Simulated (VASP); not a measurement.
# CaMg (P-6m2) in VASP: a series of runs

CaMg is run at these levels: PBEsol; tasks: single point.

Everything below comes from runs of VASP 6.6.1. Logs are shortened: lines on timing, memory, paths and dates and some standing lists are left out, and cuts for length are marked.

## Step 1: The cell of the first run

The structure is hexagonal, space group P-6m2 (No. 187). The conventional cell has a = 3.593 Å, b = 3.593 Å, c = 5.508 Å, α = 90.00°, β = 90.00°, γ = 120.00°. Within 4.5 Å of Ca (site symmetry -6m2) lie 6 Mg at 3.45 Å and 6 Ca at 3.59 Å. Within 4.5 Å of Mg (site symmetry -6m2) lie 6 Ca at 3.45 Å and 6 Mg at 3.59 Å.

## Step 2: Single point, PBEsol

The input, INCAR:

```
  ALGO = Normal
  EDIFF = 1E-7
  ENCUT = 520
  GGA = PS
  ISIF = 2
  ISMEAR = -1
  LASPH = True
  LCHARG = False
  LREAL = False
  LWAVE = False
  NBANDS = 13
  NELM = 80
  PREC = Accurate
  SIGMA = 0.05
```

The input, KPOINTS:

```
k-points
0
Gamma
  9 9 5
```

The input, POSCAR:

```
CaMg
1.0
    3.5932384175      0.0000000000      0.0000000000
   -1.7966187190      3.1118355182      0.0000000000
    0.0000000000      0.0000000000      5.5075250199
Ca Mg
1 1
Direct
    0.0000000000      0.0000000000      0.5000000000
    0.6666666667      0.3333333333      0.0000000000
```

Potentials or basis: VASP PAW PBE potentials, release 64 (Ca_sv, Mg).

Command:

```console
cat potpaw_PBE.64/Ca_sv/POTCAR potpaw_PBE.64/Mg/POTCAR > POTCAR
mpirun -np 1 vasp_std > vasp.out
```

OUTCAR:

```text
EDIFF = 1E-7
   ENCUT = 520
   GGA = PS
   ISIF = 2
   ISMEAR = -1
   LASPH = True
   LREAL = False
   NELM = 80
   PREC = Accurate

 ion  position               nearest neighbor table
   1  0.000  0.000  0.500-
   2  0.667  0.333  0.000-

  LATTYP: Found a hexagonal cell.
 ALAT       =     3.5932384175
 C/A-ratio  =     1.5327468929

  Lattice vectors:

 A1 = (   3.5932384175,   0.0000000000,   0.0000000000)
 A2 = (  -1.7966187190,   3.1118355182,   0.0000000000)
 A3 = (   0.0000000000,   0.0000000000,   5.5075250199)

Analysis of symmetry for initial positions (statically):
=====================================================================
 Subroutine PRICEL returns:
 Original cell was already a primitive cell.

 Routine SETGRP: Setting up the symmetry group for a
 hexagonal supercell.

 Subroutine GETGRP returns: Found 12 space group operations
 (whereof 12 operations were pure point group operations)
 out of a pool of 24 trial point group operations.

The static configuration has the point symmetry D_3h.

Analysis of symmetry for dynamics (positions and initial velocities):
=====================================================================
 Subroutine PRICEL returns:
 Original cell was already a primitive cell.

 Routine SETGRP: Setting up the symmetry group for a
 hexagonal supercell.

 Subroutine GETGRP returns: Found 12 space group operations
 (whereof 12 operations were pure point group operations)
 out of a pool of 24 trial point group operations.

The dynamic configuration has the point symmetry D_3h.

 Subroutine INISYM returns: Found 12 space group operations
 (whereof 12 operations are pure point group operations),
 and found     1 'primitive' translations

----------------------------------------------------------------------------------------

                                     Primitive cell

  volume of cell :      61.5828

  direct lattice vectors                    reciprocal lattice vectors
     3.593238417  0.000000000  0.000000000     0.278300487  0.160676829  0.000000000
    -1.796618719  3.111835518  0.000000000     0.000000000  0.321353746  0.000000000
     0.000000000  0.000000000  5.507525020     0.000000000  0.000000000  0.181569761

  length of vectors
     3.593238417  3.593237971  5.507525020     0.321353706  0.321353746  0.181569761

  position of ions in fractional coordinates (direct lattice)
     0.000000000  0.000000000  0.500000000
     0.666666667  0.333333333  0.000000000

  ion indices of the primitive-cell ions
   primitive index   ion index
                 1           1
                 2           2

----------------------------------------------------------------------------------------

 KPOINTS: k-points

Automatic generation of k-mesh.
 Grid dimensions read from file:
 generate k-points for:    9    9    5

 Generating k-lattice:

  Cartesian coordinates                     Fractional coordinates (reciprocal lattice)
     0.030922276  0.017852981  0.000000000     0.111111111  0.000000000  0.000000000
     0.000000000  0.035705972  0.000000000     0.000000000  0.111111111  0.000000000
     0.000000000  0.000000000  0.036313952     0.000000000  0.000000000  0.200000000

  Length of vectors
     0.035705967  0.035705972  0.036313952

  Shift w.r.t. Gamma in fractional coordinates (k-lattice)
     0.000000000  0.000000000  0.000000000

 Subroutine IBZKPT returns following result:
 ===========================================

 Found     36 irreducible k-points:

 Following reciprocal coordinates:
            Coordinates               Weight
  0.000000  0.000000  0.000000      1.000000
  0.111111 -0.000000  0.000000      6.000000
  0.222222 -0.000000  0.000000      6.000000
  0.333333  0.000000  0.000000      6.000000
  0.444444 -0.000000  0.000000      6.000000
  0.111111  0.111111  0.000000      6.000000
[... 16 lines left out ...]
  0.333333  0.222222  0.200000     24.000000
  0.333333  0.333333  0.200000      4.000000
 [... further k-points ...]
   k-points           NKPTS =     36   k-points in BZ     NKDIM =     36   number of bands    NBANDS=     13
   number of dos      NEDOS =    301   number of ions     NIONS =      2
   total plane-waves  NPLWV =  32928
   dimension x,y,z NGX =    28 NGY =   28 NGZ =   42
   dimension x,y,z NGXF=    56 NGYF=   56 NGZF=   84
   ions per type =               1   1
   NGX,Y,Z   is equivalent  to a cutoff of  12.95, 12.95, 12.68 a.u.
   NGXF,Y,Z  is equivalent  to a cutoff of  25.91, 25.91, 25.36 a.u.
 SYSTEM =  unknown system
   PREC   = accura    normal or accurate (medium, high low for compatibility)
   ISTART =      0    job   : 0-new  1-cont  2-samecut
   ICHARG =      2    charge: 1-file 2-atom 10-const
   ISPIN  =      1    spin polarized calculation?
   LNONCOLLINEAR =      F non collinear calculations
   LSORBIT =      F    spin-orbit coupling
   LASPH  =      T    aspherical Exc in radial PAW
   ENCUT  =  520.0 eV  38.22 Ry    6.18 a.u.   6.68  6.68 10.24*2*pi/ulx,y,z
   NELM   =     80;   NELMIN=  2; NELMDL= -5     # of ELM steps
   EDIFF  = 0.1E-06   stopping-criterion for ELM
   LREAL  =      F    real-space projection
   EDIFFG = 0.1E-05   stopping-criterion for IOM
   NSW    =      0    number of steps for IOM
   IBRION =     -1    ionic relax: 0-MD 1-quasi-New 2-CG
   NFREE  =      0    steps in history (QN), initial steepest desc. (CG)
   ISIF   =      2    stress and relaxation
   ISYM   =      2    0-nonsym 1-usesym 2-fastsym
   POTIM  = 0.5000    time-step for ionic-motion
   TEBEG  =    0.0;   TEEND  =   0.0 temperature during run
   PSTRESS=    0.0 pullay stress
   NELECT =      12.0000    total number of electrons
   NUPDOWN=      -1.0000    fix difference up-down
   EMIN   =  10.00;   EMAX   =-10.00  energy-range for DOS
   EFERMI =   0.00;   METHOD = LEGACY
   ISMEAR =    -1;   SIGMA  =   0.05  broadening in eV -4-tet -1-fermi 0-gaus
   EFERMI_NEDOS =   21; number of points for ismear=-14 and -15
   IALGO  =     38    algorithm
   IMIX   =      4    mixing-type and parameters
     AMIX     =   0.40;   BMIX     =  1.00
     AMIX_MAG =   1.60;   BMIX_MAG =  1.00
  volume/ion in A,a.u.               =      30.79       207.79
  Fermi-wavevector in a.u.,A,eV,Ry     =   0.949108  1.793554 12.256204  0.900806
  Thomas-Fermi vector in A             =   2.077360
   LORBIT       =      0    0 simple, 1 ext, 2 COOP (PROOUT), +10 PAW based schemes
   GGA     = PS    functional components
   LHFCALC =     F    Hartree Fock is set to
   AEXX    =    0.0000 exact exchange contribution
   IVDW    =     0    specifies the selected vdW correction
   LEPSILON=     F    determine dielectric tensor
   LRPA    =     F    only Hartree local field effects (RPA)
 non-spin polarized calculation
  energy-cutoff  :      520.00
  volume of cell :       61.58
 maximum number of plane-waves:      1701
 NGX is ok and might be reduce to    28
   NGX = 13   NGY = 13   NGZ = 21

 number of electron      12.0000001 magnetization

 Free energy of the ion-electron system (eV)
  ---------------------------------------------------
  ext. energy  EPLUGINS =         0.00000000
  ---------------------------------------------------
  free energy    TOTEN  =        -3.73856518 eV

  energy without entropy =       -3.72563355  energy(sigma->0) =       -3.73209936

 E-fermi :   2.2600     XC(G=0):  -8.2727

 val. band max:        2.1980340272   @ k =   0.2222  -0.0000   0.0000
 cond. band min:       2.2739315405   @ k =   0.4444   0.1111   0.4000
 fundamental gap:      0.0758975133
 Fermi energy:         2.2599941600

 k-point     1 :       0.0000    0.0000    0.0000
  band No.  band energies     occupation
      1     -39.0588      2.00000
      2     -20.1543      2.00000
      3     -20.0334      2.00000
      4     -20.0334      2.00000
      5      -3.0244      2.00000
      6       1.4989      2.00000
      7       1.9759      1.99321
      8       5.0183      0.00000
      9       5.0183      0.00000
     10       6.3769      0.00000
     11       6.3769      0.00000
     12       7.1774      0.00000
     13      11.7473      0.00000

 k-point     2 :       0.1111   -0.0000    0.0000
  band No.  band energies     occupation
      1     -39.0554      2.00000
      2     -20.1496      2.00000
      3     -20.0644      2.00000
      4     -20.0405      2.00000
      5      -2.8184      2.00000
      6       1.7162      1.99996
      7       2.0340      1.97844
      8       4.6995      0.00000
      9       5.1962      0.00000
     10       6.2960      0.00000
     11       6.3574      0.00000
     12       7.1511      0.00000
     13       9.7814      0.00000

 k-point     3 :       0.2222   -0.0000    0.0000
  band No.  band energies     occupation
      1     -39.0468      2.00000
      2     -20.1422      2.00000
      3     -20.1376      2.00000
      4     -20.0584      2.00000
      5      -2.2148      2.00000
      6       2.1980      1.55085
      7       2.2938      0.67392
      8       3.9603      0.00000
      9       5.6989      0.00000
     10       6.1014      0.00000
     11       6.2847      0.00000
     12       6.7465      0.00000
     13       8.0977      0.00000

 k-point     4 :       0.3333    0.0000    0.0000
  band No.  band energies     occupation
      1     -39.0371      2.00000
      2     -20.2291      2.00000
      3     -20.1240      2.00000
      4     -20.0787      2.00000
      5      -1.2530      2.00000
      6       2.4242      0.07218
      7       2.7701      0.00007
      8       3.0776      0.00000
      9       5.8841      0.00000
     10       5.8957      0.00000
     11       6.1318      0.00000
     12       6.4233      0.00000
     13       7.7405      0.00000

 k-point     5 :       0.4444   -0.0000    0.0000
  band No.  band energies     occupation
      1     -39.0307      2.00000
      2     -20.2849      2.00000
      3     -20.1151      2.00000
      4     -20.0918      2.00000
      5      -0.0055      2.00000
      6       1.5251      2.00000
      7       2.6064      0.00196
      8       3.1121      0.00000
      9       5.7692      0.00000
     10       5.9628      0.00000
     11       6.1054      0.00000
     12       7.1435      0.00000
     13       7.6086      0.00000
[... 257 lines left out ...]
 k-point    22 :       0.2222    0.2222    0.2000
  band No.  band energies     occupation
      1     -39.0328      2.00000
      2     -20.2331      2.00000
      3     -20.1221      2.00000
      4     -20.1186      2.00000
      5      -0.5380      2.00000
      6       2.0717      1.95479
      7       2.9441      0.00000
      8       3.4306      0.00000
      9       4.5759      0.00000
     10       5.6572      0.00000
     11       6.0015      0.00000
     12       6.9546      0.00000
     13       7.4785      0.00000

 k-point    23 :       0.3333    0.2222    0.2000
  band No.  band energies     occupation
      1     -39.0278      2.00000
      2     -20.2525      2.00000
      3     -20.1561      2.00000
      4     -20.1117      2.00000
      5       0.6547      2.00000
      6       1.9918      1.99067
      7       2.7115      0.00024
      8       3.0623      0.00000
      9       3.9514      0.00000
     10       5.7757      0.00000
     11       6.1488      0.00000
     12       6.4845      0.00000
     13       7.8464      0.00000

 k-point    24 :       0.3333    0.3333    0.2000
  band No.  band energies     occupation
      1     -39.0261      2.00000
      2     -20.2148      2.00000
      3     -20.2127      2.00000
      4     -20.1094      2.00000
      5       1.6024      2.00000
      6       1.9786      1.99283
      7       2.1885      1.61405
      8       3.0502      0.00000
      9       3.5259      0.00000
     10       5.8305      0.00000
     11       6.1521      0.00000
     12       6.2619      0.00000
     13       7.5302      0.00000

 [... further k-points ...]

------------------------ aborting loop because EDIFF is reached ----------------------------------------

  FORCE on cell =-STRESS in cart. coord.  units (eV):
  Direction    XX          YY          ZZ          XY          YZ          ZX
  --------------------------------------------------------------------------------------
  -------------------------------------------------------------------------------------
  Total        0.3257489      0.3257488      0.2342969      0.0000001      0.0000000      0.0000000
  in kB        8.4748959      8.4748946      6.0956201      0.0000013      0.0000000      0.0000000
  external PRESSURE =       7.6818035 kB  Pullay stress =       0.0000000 kB

 VOLUME and BASIS-vectors are now :
 -----------------------------------------------------------------------------
  energy-cutoff  :      520.00
  volume of cell :       61.58
      direct lattice vectors                 reciprocal lattice vectors
     3.593238417  0.000000000  0.000000000     0.278300487  0.160676829  0.000000000
    -1.796618719  3.111835518  0.000000000     0.000000000  0.321353746  0.000000000
     0.000000000  0.000000000  5.507525020     0.000000000  0.000000000  0.181569761

 POSITION                                       TOTAL-FORCE (eV/Angst)
 -----------------------------------------------------------------------------------
      0.00000      0.00000      2.75376        -0.000000     -0.000000      0.000000
      1.79662      1.03728      0.00000         0.000000      0.000000      0.000000
 -----------------------------------------------------------------------------------
    total drift:                               -0.000000     -0.000000      0.000000

  FREE ENERGIE OF THE ION-ELECTRON SYSTEM (eV)
  ---------------------------------------------------
  free  energy   TOTEN  =        -3.7385651753 eV

  energy  without entropy=       -3.7256335451  energy(sigma->0) =       -3.73209936
```

It took 26 s on 1 thread of Intel Xeon 8259CL, shared host; peak memory 0.19 GiB.

What came out:

- Free energy: -3.7386 eV
- Pressure: 0.8 GPa
- Band gap on the k mesh: zero (bands 6 and 7 overlap by 0.69 eV)

Levels at points of the mesh, in eV from the Fermi level:
| k point | band 2 | band 3 | band 4 | band 5 | band 6 | band 7 | band 8 | band 9 | band 10 | band 11 |
| --- | --- | --- | --- | --- | --- | --- | --- | --- | --- | --- |
| (0.00, 0.00, 0.00) | -22.41 | -22.29 | -22.29 | -5.28 | -0.76 | -0.28 | 2.76 | 2.76 | 4.12 | 4.12 |

Caveat: the PAW data sets were made with another functional, which shifts forces and pressure a little.

## Step 3: Single point, PBEsol

This run uses another cell than the first one, of 31.77 Å³/atom.

The input, INCAR:

```
  PREC = Accurate
  ENCUT = 520
  EDIFF = 1E-7
  ISMEAR = -1
  SIGMA = 0.05
  LREAL = False
  LASPH = True
  NELM = 100
  ALGO = Normal
  ISIF = 2
  LWAVE = False
  LCHARG = False
  GGA = PS
  NBANDS = 13
```

The input, KPOINTS:

```
regular mesh
0
Gamma
  9 9 5
```

The input, POSCAR:

```
CaMg
1.0
    3.6310647595      0.0000000000      0.0000000000
   -1.8155318848      3.1445940889      0.0000000000
    0.0000000000      0.0000000000      5.5655032281
Ca Mg
1 1
Direct
    0.0000000000      0.0000000000      0.5000000000
    0.6666666667      0.3333333333      0.0000000000
```

Potentials or basis: VASP PAW PBE potentials, release 64 (Ca_sv, Mg).

Command:

```console
cat potpaw_PBE.64/Ca_sv/POTCAR potpaw_PBE.64/Mg/POTCAR > POTCAR
mpirun -np 1 vasp_std > vasp.out
```

Wall time 34 s (1 thread of Intel Xeon 8259CL, shared host); peak memory 0.19 GiB.

The run converged. Its results:

```yaml
Free_energy: -3.7434 eV
Pressure: 0.0 GPa
Band_gap_on_the_k_mesh: zero (bands 6 and 7 overlap by 0.69 eV)
```

Stress tensor (GPa, compression positive):
```
 0.13  0.00  0.00
 0.00  0.13  0.00
 0.00  0.00 -0.27
```

Levels at points of the mesh, in eV from the Fermi level:
| k point | band 3 | band 4 | band 5 | band 6 | band 7 | band 8 | band 9 | band 10 |
| --- | --- | --- | --- | --- | --- | --- | --- | --- |
| (0.00, 0.00, 0.00) | -22.37 | -22.37 | -5.20 | -0.75 | -0.29 | 2.72 | 2.72 | 4.03 |

Caveat: the PAW data sets were made with another functional, which shifts forces and pressure a little.
